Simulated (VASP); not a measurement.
# RbBH4 (F-43m) in VASP: single point with PBEsol

Aim: the single point of RbBH4 with PBEsol.

Program: VASP 6.6.1. These are calculated values, not measurements. Logs are shortened: lines on timing, memory, paths and dates and some standing lists are left out, and cuts for length are marked.

**1. The cell of the first run**

The structure is cubic, space group F-43m (No. 216). The conventional cell has a = 6.906 Å, b = 6.906 Å, c = 6.906 Å, α = 90.00°, β = 90.00°, γ = 90.00°. Rb (site symmetry -43m) has 12 H at 2.92 Å and 6 B at 3.45 Å within 3.8 Å. B (site symmetry -43m) has 4 H at 1.23 Å within 1.6 Å. Within 1.6 Å of H (site symmetry 3m) lie 1 B at 1.23 Å.

**2. Single point, PBEsol**

INCAR

```
SYSTEM = RbBH4
PREC = Accurate
ENCUT = 500
EDIFF = 1E-6
ISMEAR = 0
SIGMA = 0.1
LREAL = .False.
LASPH = .True.
NELM = 120
ALGO = Normal
ISIF = 2
LWAVE = .False.
LCHARG = .False.
GGA = PS
NBANDS = 17
GGA_COMPAT = .False.
```

KPOINTS

```
regular mesh
0
Gamma
  4 4 4
  0 0 0
```

POSCAR

```
RbBH4
1.0
    0.0000000000      3.4532402200      3.4532402200
    3.4532402200      0.0000000000      3.4532402200
    3.4532402200      3.4532402200      0.0000000000
Rb B H
1 1 4
Direct
    0.0000000000      0.0000000000      0.0000000000
    0.5000000000      0.5000000000      0.5000000000
    0.6024152000      0.6024152000      0.6024152000
    0.1927544000      0.6024152000      0.6024152000
    0.6024152000      0.6024152000      0.1927544000
    0.6024152000      0.1927544000      0.6024152000
```

Potentials or basis: VASP PAW PBE potentials, release 64 (Rb_sv, B, H).

The run is started by

```bash
> cat potpaw_PBE.64/Rb_sv/POTCAR potpaw_PBE.64/B/POTCAR potpaw_PBE.64/H/POTCAR > POTCAR
> mpirun -np 1 vasp_std > vasp.out
```

OUTCAR:

```text
SYSTEM = RbBH4
   PREC = Accurate
   ENCUT = 500
   EDIFF = 1E-6
   ISMEAR = 0
   LREAL = .False.
   LASPH = .True.
   NELM = 120
   ISIF = 2
   GGA = PS

 ion  position               nearest neighbor table
   1  0.000  0.000  0.000-   4 2.92   5 2.92   6 2.92   3 2.92   3 2.92   3 2.92   6 2.92   4 2.92
                             6 2.92   5 2.92   4 2.92   5 2.92   2 3.45   2 3.45   2 3.45   2 3.45
   2  0.500  0.500  0.500-   4 1.23   6 1.23   5 1.23   3 1.23   1 3.45   1 3.45   1 3.45   1 3.45
                             1 3.45   1 3.45
   3  0.602  0.602  0.602-   2 1.23   1 2.92   1 2.92   1 2.92
   4  0.193  0.602  0.602-   2 1.23   1 2.92   1 2.92   1 2.92
   5  0.602  0.602  0.193-   2 1.23   1 2.92   1 2.92   1 2.92
   6  0.602  0.193  0.602-   2 1.23   1 2.92   1 2.92   1 2.92

  LATTYP: Found a face centered cubic cell.
 ALAT       =     6.9064804400

  Lattice vectors:

 A1 = (   0.0000000000,   3.4532402200,   3.4532402200)
 A2 = (   3.4532402200,   0.0000000000,   3.4532402200)
 A3 = (   3.4532402200,   3.4532402200,   0.0000000000)

Analysis of symmetry for initial positions (statically):
=====================================================================
 Subroutine PRICEL returns:
 Original cell was already a primitive cell.

 Routine SETGRP: Setting up the symmetry group for a
 face centered cubic supercell.

 Subroutine GETGRP returns: Found 24 space group operations
 (whereof 24 operations were pure point group operations)
 out of a pool of 48 trial point group operations.

The static configuration has the point symmetry T_d .

Analysis of symmetry for dynamics (positions and initial velocities):
=====================================================================
 Subroutine PRICEL returns:
 Original cell was already a primitive cell.

 Routine SETGRP: Setting up the symmetry group for a
 face centered cubic supercell.

 Subroutine GETGRP returns: Found 24 space group operations
 (whereof 24 operations were pure point group operations)
 out of a pool of 48 trial point group operations.

The dynamic configuration has the point symmetry T_d .

 Subroutine INISYM returns: Found 24 space group operations
 (whereof 24 operations are pure point group operations),
 and found     1 'primitive' translations

----------------------------------------------------------------------------------------

                                     Primitive cell

  volume of cell :      82.3589

  direct lattice vectors                    reciprocal lattice vectors
     0.000000000  3.453240220  3.453240220    -0.144791549  0.144791549  0.144791549
     3.453240220  0.000000000  3.453240220     0.144791549 -0.144791549  0.144791549
     3.453240220  3.453240220  0.000000000     0.144791549  0.144791549 -0.144791549

  length of vectors
     4.883619153  4.883619153  4.883619153     0.250786319  0.250786319  0.250786319

  position of ions in fractional coordinates (direct lattice)
     0.000000000  0.000000000  0.000000000
     0.500000000  0.500000000  0.500000000
     0.602415200  0.602415200  0.602415200
     0.192754400  0.602415200  0.602415200
     0.602415200  0.602415200  0.192754400
     0.602415200  0.192754400  0.602415200

  ion indices of the primitive-cell ions
   primitive index   ion index
                 1           1
                 2           2
                 3           3
                 4           4
                 5           5
                 6           6

----------------------------------------------------------------------------------------

 KPOINTS: regular mesh

Automatic generation of k-mesh.
 Grid dimensions read from file:
 generate k-points for:    4    4    4

 Generating k-lattice:

  Cartesian coordinates                     Fractional coordinates (reciprocal lattice)
    -0.036197887  0.036197887  0.036197887     0.250000000  0.000000000  0.000000000
     0.036197887 -0.036197887  0.036197887     0.000000000  0.250000000  0.000000000
     0.036197887  0.036197887 -0.036197887     0.000000000  0.000000000  0.250000000

  Length of vectors
     0.062696580  0.062696580  0.062696580

  Shift w.r.t. Gamma in fractional coordinates (k-lattice)
     0.000000000  0.000000000  0.000000000

 Subroutine IBZKPT returns following result:
 ===========================================

 Found      8 irreducible k-points:

 Following reciprocal coordinates:
            Coordinates               Weight
  0.000000  0.000000  0.000000      1.000000
  0.250000  0.000000  0.000000      8.000000
  0.500000  0.000000  0.000000      4.000000
  0.250000  0.250000  0.000000      6.000000
  0.500000  0.250000  0.000000     24.000000
 -0.250000  0.250000  0.000000     12.000000
  0.500000  0.500000  0.000000      3.000000
 -0.250000  0.500000  0.250000      6.000000
   k-points           NKPTS =      8   k-points in BZ     NKDIM =      8   number of bands    NBANDS=     17
   number of dos      NEDOS =    301   number of ions     NIONS =      6
   total plane-waves  NPLWV =  46656
   dimension x,y,z NGX =    36 NGY =   36 NGZ =   36
   dimension x,y,z NGXF=    72 NGYF=   72 NGZF=   72
   ions per type =               1   1   4
   NGX,Y,Z   is equivalent  to a cutoff of  12.25, 12.25, 12.25 a.u.
   NGXF,Y,Z  is equivalent  to a cutoff of  24.51, 24.51, 24.51 a.u.
 SYSTEM =  RbBH4
   PREC   = accura    normal or accurate (medium, high low for compatibility)
   ISTART =      0    job   : 0-new  1-cont  2-samecut
   ICHARG =      2    charge: 1-file 2-atom 10-const
   ISPIN  =      1    spin polarized calculation?
   LNONCOLLINEAR =      F non collinear calculations
   LSORBIT =      F    spin-orbit coupling
   LASPH  =      T    aspherical Exc in radial PAW
   ENCUT  =  500.0 eV  36.75 Ry    6.06 a.u.   8.90  8.90  8.90*2*pi/ulx,y,z
   NELM   =    120;   NELMIN=  2; NELMDL= -5     # of ELM steps
   EDIFF  = 0.1E-05   stopping-criterion for ELM
   LREAL  =      F    real-space projection
   EDIFFG = 0.1E-04   stopping-criterion for IOM
   NSW    =      0    number of steps for IOM
   IBRION =     -1    ionic relax: 0-MD 1-quasi-New 2-CG
   NFREE  =      0    steps in history (QN), initial steepest desc. (CG)
   ISIF   =      2    stress and relaxation
   ISYM   =      2    0-nonsym 1-usesym 2-fastsym
   POTIM  = 0.5000    time-step for ionic-motion
   TEBEG  =    0.0;   TEEND  =   0.0 temperature during run
   PSTRESS=    0.0 pullay stress
   NELECT =      16.0000    total number of electrons
   NUPDOWN=      -1.0000    fix difference up-down
   EMIN   =  10.00;   EMAX   =-10.00  energy-range for DOS
   EFERMI =   0.00;   METHOD = LEGACY
   ISMEAR =     0;   SIGMA  =   0.10  broadening in eV -4-tet -1-fermi 0-gaus
   EFERMI_NEDOS =   21; number of points for ismear=-14 and -15
   IALGO  =     38    algorithm
   IMIX   =      4    mixing-type and parameters
     AMIX     =   0.40;   BMIX     =  1.00
     AMIX_MAG =   1.60;   BMIX_MAG =  1.00
  volume/ion in A,a.u.               =      13.73        92.63
  Fermi-wavevector in a.u.,A,eV,Ry     =   0.948152  1.791748 12.231536  0.898993
  Thomas-Fermi vector in A             =   2.076313
   LORBIT       =      0    0 simple, 1 ext, 2 COOP (PROOUT), +10 PAW based schemes
   GGA     = PS    functional components
   LHFCALC =     F    Hartree Fock is set to
   AEXX    =    0.0000 exact exchange contribution
   IVDW    =     0    specifies the selected vdW correction
   LEPSILON=     F    determine dielectric tensor
   LRPA    =     F    only Hartree local field effects (RPA)
 non-spin polarized calculation
 Gauss-broadening in eV      SIGMA  =   0.10
  energy-cutoff  :      500.00
  volume of cell :       82.36
 maximum number of plane-waves:      2120
   NGX = 17   NGY = 17   NGZ = 17

 number of electron      15.9999999 magnetization

 Free energy of the ion-electron system (eV)
  ---------------------------------------------------
  ext. energy  EPLUGINS =         0.00000000
  ---------------------------------------------------
  free energy    TOTEN  =       -23.47586371 eV

  energy without entropy =      -23.47586371  energy(sigma->0) =      -23.47586371

 E-fermi :  -2.9494     XC(G=0):  -7.4105

 val. band max:       -3.4190818859   @ k =   0.0000   0.0000   0.0000
 cond. band min:       2.4817032123   @ k =   0.5000   0.5000   0.0000
 fundamental gap:      5.9007850982
 Fermi energy:        -2.9493904159

 k-point     1 :       0.0000    0.0000    0.0000
  band No.  band energies     occupation
      1     -27.0445      2.00000
      2     -11.1293      2.00000
      3     -11.1293      2.00000
      4     -11.1293      2.00000
      5      -9.1318      2.00000
      6      -3.4191      2.00000
[... 9 lines left out ...]
     16      11.2892      0.00000
     17      11.2892      0.00000

 k-point     2 :       0.2500    0.0000    0.0000
  band No.  band energies     occupation
      1     -27.0404      2.00000
      2     -11.3370      2.00000
      3     -11.1354      2.00000
      4     -11.1354      2.00000
      5      -8.7517      2.00000
      6      -3.9869      2.00000
[... 9 lines left out ...]
     16       9.1818      0.00000
     17       9.7521      0.00000

 k-point     3 :       0.5000    0.0000    0.0000
  band No.  band energies     occupation
      1     -27.0362      2.00000
      2     -11.5030      2.00000
      3     -11.1414      2.00000
      4     -11.1414      2.00000
      5      -8.3776      2.00000
      6      -4.5251      2.00000
[... 9 lines left out ...]
     16       8.5810      0.00000
     17       8.5810      0.00000

 k-point     4 :       0.2500    0.2500    0.0000
  band No.  band energies     occupation
      1     -27.0390      2.00000
      2     -11.2956      2.00000
      3     -11.1678      2.00000
      4     -11.1678      2.00000
      5      -8.7707      2.00000
      6      -4.0736      2.00000
[... 9 lines left out ...]
     16       9.1615      0.00000
     17       9.1615      0.00000

 k-point     5 :       0.5000    0.2500    0.0000
  band No.  band energies     occupation
      1     -27.0349      2.00000
      2     -11.3897      2.00000
      3     -11.2118      2.00000
      4     -11.1744      2.00000
      5      -8.5562      2.00000
      6      -4.2822      2.00000
[... 9 lines left out ...]
     16       7.9209      0.00000
     17       9.4233      0.00000

 k-point     6 :      -0.2500    0.2500    0.0000
  band No.  band energies     occupation
      1     -27.0363      2.00000
      2     -11.3971      2.00000
      3     -11.2180      2.00000
      4     -11.1421      2.00000
      5      -8.5237      2.00000
      6      -4.3021      2.00000
[... 9 lines left out ...]
     16       9.2209      0.00000
     17       9.2355      0.00000

 k-point     7 :       0.5000    0.5000    0.0000
  band No.  band energies     occupation
      1     -27.0336      2.00000
      2     -11.3334      2.00000
      3     -11.2069      2.00000
      4     -11.2069      2.00000
      5      -8.7449      2.00000
      6      -4.1695      2.00000
[... 9 lines left out ...]
     16       8.8988      0.00000
     17       8.8988      0.00000

 k-point     8 :      -0.2500    0.5000    0.2500
  band No.  band energies     occupation
      1     -27.0336      2.00000
      2     -11.2867      2.00000
      3     -11.2601      2.00000
      4     -11.2536      2.00000
      5      -8.5825      2.00000
      6      -4.1693      2.00000
[... 9 lines left out ...]
     16       8.5638      0.00000
     17       8.6240      0.00000

------------------------ aborting loop because EDIFF is reached ----------------------------------------

  FORCE on cell =-STRESS in cart. coord.  units (eV):
  Direction    XX          YY          ZZ          XY          YZ          ZX
  --------------------------------------------------------------------------------------
  -------------------------------------------------------------------------------------
  Total        0.1085065      0.1085065      0.1085065      0.0000000     -0.0000000      0.0000000
  in kB        2.1108436      2.1108436      2.1108436      0.0000000     -0.0000000      0.0000000
  external PRESSURE =       2.1108436 kB  Pullay stress =       0.0000000 kB

 VOLUME and BASIS-vectors are now :
 -----------------------------------------------------------------------------
  energy-cutoff  :      500.00
  volume of cell :       82.36
      direct lattice vectors                 reciprocal lattice vectors
     0.000000000  3.453240220  3.453240220    -0.144791549  0.144791549  0.144791549
     3.453240220  0.000000000  3.453240220     0.144791549 -0.144791549  0.144791549
     3.453240220  3.453240220  0.000000000     0.144791549  0.144791549 -0.144791549

 POSITION                                       TOTAL-FORCE (eV/Angst)
 -----------------------------------------------------------------------------------
      0.00000      0.00000      0.00000         0.000000      0.000000      0.000000
      3.45324      3.45324      3.45324         0.000000      0.000000      0.000000
      4.16057      4.16057      4.16057         0.123546      0.123546      0.123546
      4.16057      2.74591      2.74591         0.123546     -0.123546     -0.123546
      2.74591      2.74591      4.16057        -0.123546     -0.123546      0.123546
      2.74591      4.16057      2.74591        -0.123546      0.123546     -0.123546
 -----------------------------------------------------------------------------------
    total drift:                               -0.000000     -0.000000     -0.000000

  FREE ENERGIE OF THE ION-ELECTRON SYSTEM (eV)
  ---------------------------------------------------
  free  energy   TOTEN  =       -23.4758637072 eV

  energy  without entropy=      -23.4758637072  energy(sigma->0) =      -23.47586371
```

Wall time 9.7 s (1 thread of Intel Xeon 6975P-C (Granite Rapids), shared host); peak memory 0.2 GiB.

What came out:

- Free energy: -23.4759 eV
- Pressure: 0.2 GPa
- Largest force: 0.214 eV/Å
- Band gap on the k mesh: 5.90 eV, indirect (least direct gap 6.01 eV)

Forces on the atoms (eV/Å):
```
Rb   0.000  0.000  0.000
B    0.000  0.000  0.000
H    0.124  0.124  0.124
H    0.124 -0.124 -0.124
H   -0.124 -0.124  0.124
H   -0.124  0.124 -0.124
```

Caveat: the PAW data sets were made with another functional, which shifts forces and pressure a little. A hybrid or GW would open this gap; PBEsol tends to underestimate it.
